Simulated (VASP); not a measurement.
# CdMo2O8 (a cell with a defect) in VASP: further runs, part 2 of 2

VASP 6.6.1. Earlier steps stand in the parts before.

## (3) Single point, PBE

Contents of INCAR:

```
SYSTEM = CdMo2O8
PREC = Accurate
ENCUT = 520
EDIFF = 1E-6
ISMEAR = -1
SIGMA = 0.1
LREAL = .False.
LASPH = .True.
NELM = 60
ALGO = Fast
ISIF = 2
LWAVE = .False.
LCHARG = .False.
GGA = PE
NBANDS = 55
```

Contents of KPOINTS:

```
regular mesh
0
Gamma
  3 3 3
  0 0 0
```

Contents of POSCAR:

```
CdMo2O8
1.0
    0.0000000000      5.1809030000      0.0000002300
    5.1809030000      0.0000000000      0.0000002300
    2.5904517500      2.5904517500     -5.6067997700
O Cd Mo
8 1 2
Direct
    0.2462383556      0.3285610704      0.8143536990
    0.0746442190      0.1732005904      0.3236773438
    0.9417055403      0.8575103720      0.8144108228
    0.6038995078      0.5037604008      0.3236698882
    0.4975911159      0.9266863913      0.6767115794
    0.6726221592      0.0595848180      0.1861450758
    0.8279999176      0.3971528240      0.6767370759
    0.1434418880      0.7547664003      0.1862101822
    0.2509875702      0.7501627139     -0.4997044454
    0.0010031258      0.0001212332      0.0002775202
    0.7510490505      0.2502612535      0.5001118901
```

Potentials or basis: VASP PAW PBE potentials, release 64 (O, Cd, Mo_sv).

Command:

```console
$ cat potpaw_PBE.64/O/POTCAR potpaw_PBE.64/Cd/POTCAR potpaw_PBE.64/Mo_sv/POTCAR > POTCAR
$ mpirun -np 1 vasp_std > vasp.out
```

OUTCAR:

```text
SYSTEM = CdMo2O8
   PREC = Accurate
   ENCUT = 520
   EDIFF = 1E-6
   ISMEAR = -1
   LREAL = .False.
   LASPH = .True.
   NELM = 60
   ISIF = 2
   GGA = PE

 ion  position               nearest neighbor table
   1  0.246  0.329  0.814-  10 1.79   9 2.37
   2  0.075  0.173  0.324-  11 1.79   9 2.42
   3  0.942  0.858  0.814-  10 1.79   9 2.37
   4  0.604  0.504  0.324-  11 1.79   9 2.42
   5  0.498  0.927  0.677-  11 1.79   9 2.42
   6  0.673  0.060  0.186-  10 1.79   9 2.37
[... 1026 lines left out ...]
  in kB       28.1890197     28.2667563     16.1200337     -0.0294786      0.0417805      0.0039007
  external PRESSURE =      24.1919366 kB  Pullay stress =       0.0000000 kB

 VOLUME and BASIS-vectors are now :
 -----------------------------------------------------------------------------
  energy-cutoff  :      520.00
  volume of cell :      150.50
      direct lattice vectors                 reciprocal lattice vectors
     0.000000000  5.180903000  0.000000230    -0.000000004  0.193016542  0.089177436
     5.180903000  0.000000000  0.000000230     0.193016542 -0.000000004  0.089177436
     2.590451750  2.590451750 -5.606799770     0.000000008  0.000000008 -0.178354855

 POSITION                                       TOTAL-FORCE (eV/Angst)
 -----------------------------------------------------------------------------------
      3.81179      3.38528     -4.56592         0.035311      0.051805      0.033664
      1.73581      1.22519     -1.81479        -0.033261      0.044202      0.062359
      6.55237      6.98858     -4.56624        -0.034548     -0.051549      0.033881
      3.44839      3.96720     -1.81475         0.032425     -0.044655      0.061779
      6.55406      4.33096     -3.79419        -0.045276     -0.032341     -0.060845
      0.79090      3.96699     -1.04368         0.050192     -0.037078     -0.034798
      3.81066      6.04284     -3.79433         0.043670      0.030778     -0.059942
      4.39274      1.22553     -1.04404        -0.048477      0.037306     -0.034693
      5.18251      2.59633     -2.80506        -0.000410     -0.000615      0.001403
      0.00135      0.00592     -0.00156        -0.000768     -0.000053      0.000945
      2.59209      5.18663     -2.80403         0.001141      0.002200     -0.003751
 -----------------------------------------------------------------------------------
    total drift:                               -0.000375     -0.000219      0.000177

  FREE ENERGIE OF THE ION-ELECTRON SYSTEM (eV)
  ---------------------------------------------------
  free  energy   TOTEN  =       -77.5555695324 eV

  energy  without entropy=      -77.2212255621  energy(sigma->0) =      -77.38839755
```

OSZICAR:

```text
N       E                     dE             d eps       ncg     rms          rms(c)
DAV:   1     0.801310813178E+03    0.80131E+03   -0.50477E+04  1604   0.158E+03
DAV:   2    -0.407238692954E+02   -0.84203E+03   -0.81806E+03  1800   0.432E+02
DAV:   3    -0.946859811231E+02   -0.53962E+02   -0.53066E+02  1731   0.112E+02
DAV:   4    -0.956829645639E+02   -0.99698E+00   -0.99302E+00  1883   0.152E+01
DAV:   5    -0.956986004835E+02   -0.15636E-01   -0.15623E-01  1807   0.179E+00    0.825E+01
RMM:   6    -0.810345477422E+02    0.14664E+02   -0.95632E+01  1598   0.395E+01    0.215E+01
RMM:   7    -0.778446445990E+02    0.31899E+01   -0.10699E+01  1543   0.168E+01    0.175E+01
RMM:   8    -0.775335701560E+02    0.31107E+00   -0.15143E+00  1741   0.634E+00    0.350E+00
RMM:   9    -0.775625842553E+02   -0.29014E-01   -0.37812E-01  1979   0.237E+00    0.172E+00
RMM:  10    -0.775693869505E+02   -0.68027E-02   -0.97403E-02  1886   0.111E+00    0.152E+00
RMM:  11    -0.775559459020E+02    0.13441E-01   -0.26027E-02  1834   0.654E-01    0.500E-01
RMM:  12    -0.775553779104E+02    0.56799E-03   -0.91056E-03  2009   0.326E-01    0.271E-01
RMM:  13    -0.775556123787E+02   -0.23447E-03   -0.18174E-03  2016   0.173E-01    0.102E-01
RMM:  14    -0.775555809326E+02    0.31446E-04   -0.55419E-04  2063   0.865E-02    0.571E-02
RMM:  15    -0.775555660183E+02    0.14914E-04   -0.12631E-04  2021   0.425E-02    0.311E-02
RMM:  16    -0.775555672639E+02   -0.12456E-05   -0.42218E-05  1887   0.266E-02    0.153E-02
RMM:  17    -0.775555697861E+02   -0.25221E-05   -0.11890E-05  1847   0.127E-02    0.943E-03
RMM:  18    -0.775555695324E+02    0.25366E-06   -0.25021E-06  1288   0.584E-03
   1 F= -.77555570E+02 E0= -.77388398E+02  d E =-.334344E+00
```

stdout:

```text
POSCAR found type information on POSCAR O CdMo
 POSCAR found :  3 types and      11 ions
 scaLAPACK will be used
 LDA part: xc-table for (Slater+PW92), standard interpolation
 POSCAR, INCAR and KPOINTS ok, starting setup
 FFT: planning ... GRIDC
 FFT: planning ... GRID_SOFT
 FFT: planning ... GRID
 WAVECAR not read
 entering main loop
```

Run time: 1.7 min. Hardware: 1 thread of Intel Xeon Platinum 8488C (Sapphire Rapids), shared host; peak memory 0.32 GiB.

Results:

| Quantity | Value |
| --- | --- |
| Free energy | -77.5556 eV |
| Pressure | 2.4 GPa |
| Largest force | 0.083 eV/Å |
| Band gap on the k mesh | none (metal or under the smearing width) |

Forces on the atoms (eV/Å):
```
O    0.035  0.052  0.034
O   -0.033  0.044  0.062
O   -0.035 -0.052  0.034
O    0.032 -0.045  0.062
O   -0.045 -0.032 -0.061
O    0.050 -0.037 -0.035
O    0.044  0.031 -0.060
O   -0.048  0.037 -0.035
Cd   0.000 -0.001  0.001
Mo  -0.001  0.000  0.001
Mo   0.001  0.002 -0.004
```

Levels at points of the mesh, in eV from the Fermi level:
| k point | band 41 | band 42 | band 43 | band 44 | band 45 | band 46 | band 47 | band 48 |
| --- | --- | --- | --- | --- | --- | --- | --- | --- |
| (0.00, 0.00, 0.00) | -0.64 | -0.34 | -0.17 | 0.19 | 0.19 | 3.24 | 3.77 | 4.24 |

Caveat: the k mesh is coarse (spacing up to 0.45 Å⁻¹), so the values aren't converged.
